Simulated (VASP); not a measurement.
# LiIn (Fd-3m) in VASP: notebook

Aim: see how the results for LiIn move with the level of theory and the settings. Levels: PBEsol+D3(BJ), BLYP+D3(BJ). Tasks: single point.

All numbers are computed with VASP 6.6.1; they aren't measurements. Logs are shortened: lines on timing, memory, paths and dates and some standing lists are left out, and cuts for length are marked.

## 1. The cell of the first run

The structure is cubic, space group Fd-3m (No. 227). Conventional cell: a = 6.635 Å, b = 6.635 Å, c = 6.635 Å, α = 90.00°, β = 90.00°, γ = 90.00°. Li (site symmetry -43m) has 4 Li at 2.87 Å and 10 In at 2.87 to 3.32 Å within 3.8 Å. Within 3.8 Å of In (site symmetry -43m) lie 10 Li at 2.87 to 3.32 Å and 4 In at 2.87 Å.

## 2. Single point, PBEsol+D3(BJ)

File INCAR:

```
SYSTEM = LiIn
PREC = Accurate
ENCUT = 520
EDIFF = 1E-6
ISMEAR = -1
SIGMA = 0.1
LREAL = .FALSE.
LASPH = .TRUE.
NELM = 100
ALGO = Normal
ISIF = 2
LWAVE = .FALSE.
LCHARG = .FALSE.
GGA = PS
IVDW = 12
NBANDS = 24
```

File KPOINTS:

```
Automatic mesh
0
G
  6 6 6
  0 0 0
```

File POSCAR:

```
LiIn
1.0
    4.6915329399      0.0000000000      0.0000000000
    2.3457664699      4.0629867086      0.0000000000
    2.3457664699      1.3543289029      3.8306206047
Li In
2 2
Direct
    0.5000000000      0.5000000000      0.5000000000
    0.7500000000      0.7500000000      0.7500000000
    0.0000000000      0.0000000000      0.0000000000
    0.2500000000      0.2500000000      0.2500000000
```

Potentials or basis: VASP PAW PBE potentials, release 64 (Li_sv, In_d).

Run with:

```sh
$ cat potpaw_PBE.64/Li_sv/POTCAR potpaw_PBE.64/In_d/POTCAR > POTCAR
$ mpirun -np 1 vasp_std > vasp.out
```

OUTCAR:

```text
SYSTEM = LiIn
   PREC = Accurate
   ENCUT = 520
   EDIFF = 1E-6
   ISMEAR = -1
   LREAL = .FALSE.
   LASPH = .TRUE.
   NELM = 100
   ISIF = 2
   GGA = PS
   IVDW = 12
 IVDW          = 12

 ion  position               nearest neighbor table
   1  0.500  0.500  0.500-   4 2.87   4 2.87   4 2.87   4 2.87
   2  0.750  0.750  0.750-   3 2.87   3 2.87   3 2.87   3 2.87
   3  0.000  0.000  0.000-   2 2.87   4 2.87   4 2.87   2 2.87   2 2.87   4 2.87   2 2.87   4 2.87

   4  0.250  0.250  0.250-   3 2.87   1 2.87   1 2.87   3 2.87   1 2.87   3 2.87   3 2.87   1 2.87

  LATTYP: Found a face centered cubic cell.
 ALAT       =     6.6348295118

  Lattice vectors:

 A1 = (   4.6915329399,   0.0000000000,   0.0000000000)
 A2 = (   2.3457664699,   4.0629867086,   0.0000000000)
 A3 = (   2.3457664699,   1.3543289029,   3.8306206047)

Analysis of symmetry for initial positions (statically):
=====================================================================
 Subroutine PRICEL returns:
 Original cell was already a primitive cell.

 Routine SETGRP: Setting up the symmetry group for a
 face centered cubic supercell.

 Subroutine GETGRP returns: Found 48 space group operations
 (whereof 24 operations were pure point group operations)
 out of a pool of 48 trial point group operations.

The static configuration has the point symmetry T_d .
 The point group associated with its full space group is O_h .

Analysis of symmetry for dynamics (positions and initial velocities):
=====================================================================
 Subroutine PRICEL returns:
 Original cell was already a primitive cell.

 Routine SETGRP: Setting up the symmetry group for a
 face centered cubic supercell.

 Subroutine GETGRP returns: Found 48 space group operations
 (whereof 24 operations were pure point group operations)
 out of a pool of 48 trial point group operations.

The dynamic configuration has the point symmetry T_d .
 The point group associated with its full space group is O_h .

 Subroutine INISYM returns: Found 48 space group operations
 (whereof 24 operations are pure point group operations),
 and found     1 'primitive' translations

----------------------------------------------------------------------------------------

                                     Primitive cell

  volume of cell :      73.0179

[... 73 lines left out ...]
 SYSTEM =  LiIn
   PREC   = accura    normal or accurate (medium, high low for compatibility)
   ISTART =      0    job   : 0-new  1-cont  2-samecut
   ICHARG =      2    charge: 1-file 2-atom 10-const
   ISPIN  =      1    spin polarized calculation?
   LNONCOLLINEAR =      F non collinear calculations
   LSORBIT =      F    spin-orbit coupling
   LASPH  =      T    aspherical Exc in radial PAW
   ENCUT  =  520.0 eV  38.22 Ry    6.18 a.u.   8.72  8.72  8.72*2*pi/ulx,y,z
   NELM   =    100;   NELMIN=  2; NELMDL= -5     # of ELM steps
   EDIFF  = 0.1E-05   stopping-criterion for ELM
   LREAL  =      F    real-space projection
[... 7 lines left out ...]
   TEBEG  =    0.0;   TEEND  =   0.0 temperature during run
   PSTRESS=    0.0 pullay stress
   NELECT =      32.0000    total number of electrons
   NUPDOWN=      -1.0000    fix difference up-down
   EMIN   =  10.00;   EMAX   =-10.00  energy-range for DOS
   EFERMI =   0.00;   METHOD = LEGACY
   ISMEAR =    -1;   SIGMA  =   0.10  broadening in eV -4-tet -1-fermi 0-gaus
   EFERMI_NEDOS =   21; number of points for ismear=-14 and -15
   IALGO  =     38    algorithm
   IMIX   =      4    mixing-type and parameters
     AMIX     =   0.40;   BMIX     =  1.00
     AMIX_MAG =   1.60;   BMIX_MAG =  1.00
  volume/ion in A,a.u.               =      18.25       123.19
  Fermi-wavevector in a.u.,A,eV,Ry     =   1.243507  2.349888 21.038835  1.546311
  Thomas-Fermi vector in A             =   2.377815
   LORBIT       =      0    0 simple, 1 ext, 2 COOP (PROOUT), +10 PAW based schemes
   GGA     = PS    functional components
   LHFCALC =     F    Hartree Fock is set to
   AEXX    =    0.0000 exact exchange contribution
   IVDW    =    12    specifies the selected vdW correction
   LEPSILON=     F    determine dielectric tensor
   LRPA    =     F    only Hartree local field effects (RPA)
 non-spin polarized calculation
  energy-cutoff  :      520.00
  volume of cell :       73.02
 maximum number of plane-waves:      1989
   NGX = 17   NGY = 17   NGZ = 17

 number of electron      32.0000033 magnetization

 Free energy of the ion-electron system (eV)
  ---------------------------------------------------
  ext. energy  EPLUGINS =         0.00000000
  ---------------------------------------------------
  free energy    TOTEN  =       -11.03489916 eV

  energy without entropy =      -10.99805718  energy(sigma->0) =      -11.01647817

 E-fermi :   7.0440     XC(G=0):  -9.8927

 val. band max:        6.9633242157   @ k =  -0.1667   0.1667  -0.0000
 cond. band min:       7.0788427602   @ k =   0.5000   0.5000  -0.0000
 fundamental gap:      0.1155185445
 Fermi energy:         7.0440334208

 k-point     1 :       0.0000    0.0000    0.0000
  band No.  band energies     occupation
      1     -39.7940      2.00000
      2     -39.7676      2.00000
      3      -8.3268      2.00000
      4      -8.3268      2.00000
      5      -8.3268      2.00000
      6      -8.2703      2.00000
[... 421 lines left out ...]
     23      15.3835      0.00000
     24      15.3835      0.00000

------------------------ aborting loop because EDIFF is reached ----------------------------------------

 Edisp (eV)   -1.24294

 E8    (eV) :    -0.8646

  FORCE on cell =-STRESS in cart. coord.  units (eV):
  Direction    XX          YY          ZZ          XY          YZ          ZX
  --------------------------------------------------------------------------------------
  -------------------------------------------------------------------------------------
  Total      -0.03134    -0.03134    -0.03134     0.00000    -0.00000     0.00000
  in kB      -0.68760    -0.68760    -0.68760     0.00000    -0.00000     0.00000
  external pressure =       -0.69 kB  Pullay stress =        0.00 kB

 VOLUME and BASIS-vectors are now :
 -----------------------------------------------------------------------------
  energy-cutoff  :      520.00
  volume of cell :       73.02
      direct lattice vectors                 reciprocal lattice vectors
     4.691532940  0.000000000  0.000000000     0.213149948 -0.123062180 -0.087018102
     2.345766470  4.062986709  0.000000000     0.000000000  0.246124359 -0.087018102
     2.345766470  1.354328903  3.830620605     0.000000000  0.000000000  0.261054305

 POSITION                                       TOTAL-FORCE (eV/Angst)
 -----------------------------------------------------------------------------------
      4.69153      2.70866      1.91531        -0.000000     -0.000000     -0.000000
      7.03730      4.06299      2.87297         0.000000      0.000000      0.000000
      0.00000      0.00000      0.00000         0.000000     -0.000000     -0.000000
      2.34577      1.35433      0.95766        -0.000000      0.000000      0.000000
 -----------------------------------------------------------------------------------
    total drift:                                0.000000      0.000000      0.000000

  FREE ENERGIE OF THE ION-ELECTRON SYSTEM (eV)
  ---------------------------------------------------
  free  energy   TOTEN  =       -12.2778408629 eV

  energy  without entropy=      -12.2409988880  energy(sigma->0) =      -12.25941988
```

OSZICAR:

```text
N       E                     dE             d eps       ncg     rms          rms(c)
DAV:   1     0.257326082854E+03    0.25733E+03   -0.14868E+04   768   0.171E+03
DAV:   2     0.127521394142E+02   -0.24457E+03   -0.23674E+03   792   0.399E+02
DAV:   3    -0.896051702416E+01   -0.21713E+02   -0.21391E+02  1216   0.120E+02
DAV:   4    -0.111832197392E+02   -0.22227E+01   -0.21822E+01  1344   0.300E+01
DAV:   5    -0.113080918392E+02   -0.12487E+00   -0.12472E+00  1128   0.446E+00    0.601E+00
DAV:   6    -0.110796587551E+02    0.22843E+00   -0.43101E-01   992   0.102E+01    0.276E+00
DAV:   7    -0.110394415461E+02    0.40217E-01   -0.98801E-02  1120   0.408E+00    0.745E-01
DAV:   8    -0.110356737987E+02    0.37677E-02   -0.94629E-03  1352   0.104E+00    0.328E-01
DAV:   9    -0.110348911162E+02    0.78268E-03   -0.82825E-04  1264   0.210E-01    0.599E-02
DAV:  10    -0.110348986156E+02   -0.74994E-05   -0.87991E-05  1008   0.559E-02    0.118E-02
DAV:  11    -0.110348991591E+02   -0.54344E-06   -0.80057E-06  1192   0.190E-02
   1 F= -.12277841E+02 E0= -.12259420E+02  d E =-.368420E-01
```

stdout:

```text
POSCAR found type information on POSCAR LiIn
 POSCAR found :  2 types and       4 ions
 scaLAPACK will be used
 -----------------------------------------------------------------------------
|                                                                             |
|                                                                             |
|     You enforced a specific xc type in the INCAR file but a different       |
|     I HOPE YOU KNOW WHAT YOU ARE DOING!                                     |
|                                                                             |
 -----------------------------------------------------------------------------

 LDA part: xc-table for (Slater+PW92), standard interpolation
 POSCAR, INCAR and KPOINTS ok, starting setup
 FFT: planning ... GRIDC
 FFT: planning ... GRID_SOFT
 FFT: planning ... GRID
 WAVECAR not read
 entering main loop
```

Wall time 25 s (1 thread of AMD EPYC 7R43 (Zen 3), shared host); peak memory 0.18 GiB.

Results:

| Quantity | Value |
| --- | --- |
| Free energy | -12.2778 eV |
| Band gap on the k mesh | zero (bands 16 and 17 overlap by 0.66 eV) |
| Dispersion energy per atom | -0.311 eV |

Levels at points of the mesh, in eV from the Fermi level:
| k point | band 12 | band 13 | band 14 | band 15 | band 16 | band 17 | band 18 | band 19 | band 20 | band 21 |
| --- | --- | --- | --- | --- | --- | --- | --- | --- | --- | --- |
| (0.00, 0.00, 0.00) | -14.80 | -9.72 | 0.70 | 0.70 | 0.70 | 1.02 | 1.05 | 1.05 | 1.05 | 3.42 |
| (0.50, 0.00, 0.00) | -14.78 | -8.04 | -5.88 | -0.88 | -0.88 | 0.23 | 0.93 | 0.93 | 3.86 | 6.80 |
| (0.50, 0.50, 0.00) | -14.75 | -6.60 | -6.60 | -3.05 | -3.05 | 0.03 | 0.03 | 7.00 | 7.00 | 7.15 |

Caveat: the cutoff is under 1.25 times the usual one of these potentials, so pressure, stress and relaxed cells hold a basis-set (Pulay) error; the PAW data sets were made with another functional, which shifts forces and pressure a little; spin-orbit coupling is left out, which moves the levels of the heavy elements.

## 3. Single point, BLYP+D3(BJ)

This run uses another cell than the first one, of 18.54 Å³/atom.

File INCAR:

```
SYSTEM = LiIn
PREC     = Accurate       ! precision mode
ENCUT    = 520            ! plane-wave cutoff, eV
EDIFF    = 1E-7           ! SCF threshold, eV
ISMEAR   = -1             ! smearing method
SIGMA    = 0.1            ! smearing width, eV
LREAL    = .FALSE.        ! projectors in reciprocal space
LASPH    = .TRUE.         ! aspherical terms in the spheres
NELM     = 100            ! most SCF steps
ALGO     = Normal         ! electronic algorithm
ISIF     = 2              ! what is computed and relaxed
LWAVE    = .FALSE.        ! write WAVECAR
LCHARG   = .FALSE.        ! write CHGCAR
GGA      = B5             ! functional
ALDAX    = 1.0          
AGGAX    = 1.0          
AGGAC    = 1.0          
ALDAC    = 0.0          
IVDW     = 12             ! dispersion correction
VDW_S6   = 1.0          
VDW_S8   = 2.6996       
VDW_A1   = 0.4298       
VDW_A2   = 4.2359       
NBANDS   = 24             ! bands
```

File KPOINTS:

```
regular mesh
0
G
  6 6 6
  0 0 0
```

File POSCAR:

```
LiIn
1.0
    4.7156124344      0.0000000000      0.0000000000
    2.3578062172      4.0838401626      0.0000000000
    2.3578062172      1.3612800542      3.8502814297
Li In
2 2
Direct
    0.5000000000      0.5000000000      0.5000000000
    0.7500000000      0.7500000000      0.7500000000
    0.0000000000      0.0000000000      0.0000000000
    0.2500000000      0.2500000000      0.2500000000
```

Potentials or basis: VASP PAW PBE potentials, release 64 (Li_sv, In_d).

Run with:

```sh
$ cat potpaw_PBE.64/Li_sv/POTCAR potpaw_PBE.64/In_d/POTCAR > POTCAR
$ mpirun -np 1 vasp_std > vasp.out
```

OUTCAR:

```text
SYSTEM = LiIn
   PREC = Accurate
   ENCUT = 520
   EDIFF = 1E-7
   ISMEAR = -1
   LREAL = .FALSE.
   LASPH = .TRUE.
   NELM = 100
   ISIF = 2
   GGA = B5
   IVDW = 12
 IVDW          = 12

 ion  position               nearest neighbor table
   1  0.500  0.500  0.500-   4 2.89   4 2.89   4 2.89   4 2.89
   2  0.750  0.750  0.750-   3 2.89   3 2.89   3 2.89   3 2.89
   3  0.000  0.000  0.000-   2 2.89   4 2.89   4 2.89   2 2.89   4 2.89   2 2.89   2 2.89   4 2.89

   4  0.250  0.250  0.250-   3 2.89   1 2.89   3 2.89   1 2.89   1 2.89   3 2.89   3 2.89   1 2.89

[... 626 lines left out ...]
  --------------------------------------------------------------------------------------
  -------------------------------------------------------------------------------------
  Total      -0.00093    -0.00093    -0.00093     0.00000     0.00000    -0.00000
  in kB      -0.01999    -0.01999    -0.01999     0.00000     0.00000    -0.00000
  external pressure =       -0.02 kB  Pullay stress =        0.00 kB

 VOLUME and BASIS-vectors are now :
 -----------------------------------------------------------------------------
  energy-cutoff  :      520.00
  volume of cell :       74.15
      direct lattice vectors                 reciprocal lattice vectors
     4.715612434  0.000000000  0.000000000     0.212061533 -0.122433783 -0.086573758
     2.357806217  4.083840163  0.000000000     0.000000000  0.244867566 -0.086573758
     2.357806217  1.361280054  3.850281430     0.000000000  0.000000000  0.259721274

 POSITION                                       TOTAL-FORCE (eV/Angst)
 -----------------------------------------------------------------------------------
      4.71561      2.72256      1.92514         0.000000      0.000000     -0.000000
      7.07342      4.08384      2.88771        -0.000000     -0.000000      0.000000
      0.00000      0.00000      0.00000         0.000000      0.000000      0.000000
      2.35781      1.36128      0.96257        -0.000000     -0.000000     -0.000000
 -----------------------------------------------------------------------------------
    total drift:                                0.000000      0.000000      0.000000

  FREE ENERGIE OF THE ION-ELECTRON SYSTEM (eV)
  ---------------------------------------------------
  free  energy   TOTEN  =       -10.6412556081 eV

  energy  without entropy=      -10.6043418124  energy(sigma->0) =      -10.62279871
```

OSZICAR:

```text
N       E                     dE             d eps       ncg     rms          rms(c)
DAV:   1     0.270363065828E+03    0.27036E+03   -0.14904E+04   768   0.172E+03
DAV:   2     0.182397176356E+02   -0.25212E+03   -0.24333E+03   808   0.410E+02
DAV:   3    -0.528805269052E+01   -0.23528E+02   -0.23229E+02  1200   0.124E+02
DAV:   4    -0.777137773572E+01   -0.24833E+01   -0.24303E+01  1368   0.316E+01
DAV:   5    -0.794959365613E+01   -0.17822E+00   -0.17809E+00  1088   0.512E+00    0.617E+00
DAV:   6    -0.774890725262E+01    0.20069E+00   -0.42382E-01  1008   0.100E+01    0.268E+00
DAV:   7    -0.772070556679E+01    0.28202E-01   -0.10116E-01  1088   0.399E+00    0.886E-01
DAV:   8    -0.771939460235E+01    0.13110E-02   -0.81998E-03  1320   0.943E-01    0.447E-01
DAV:   9    -0.771956087575E+01   -0.16627E-03   -0.23569E-03   968   0.315E-01    0.471E-02
DAV:  10    -0.771963222909E+01   -0.71353E-04   -0.34064E-04  1240   0.823E-02    0.240E-02
DAV:  11    -0.771964706128E+01   -0.14832E-04   -0.28916E-05  1048   0.270E-02    0.123E-02
DAV:  12    -0.771965107976E+01   -0.40185E-05   -0.27264E-06  1064   0.963E-03    0.770E-03
DAV:  13    -0.771964828043E+01    0.27993E-05   -0.83115E-07   752   0.641E-03    0.122E-03
DAV:  14    -0.771964851965E+01   -0.23922E-06   -0.23688E-08   752   0.131E-03    0.413E-04
DAV:  15    -0.771964883595E+01   -0.31630E-06   -0.13808E-08   528   0.111E-03    0.836E-05
DAV:  16    -0.771964886520E+01   -0.29248E-07   -0.54847E-09   528   0.740E-04
   1 F= -.10641256E+02 E0= -.10622799E+02  d E =-.369138E-01
```

It took 53 s on 1 thread of AMD EPYC 7R43 (Zen 3), shared host; peak memory 0.18 GiB.

Results:

```
Free energy                : -10.6413 eV
Band gap on the k mesh     : zero (bands 16 and 17 overlap by 0.62 eV)
Dispersion energy per atom : -0.730 eV
```

Caveat: the cutoff is under 1.25 times the usual one of these potentials, so pressure, stress and relaxed cells hold a basis-set (Pulay) error; the PAW data sets were made with another functional, which shifts forces and pressure a little; spin-orbit coupling is left out, which moves the levels of the heavy elements.
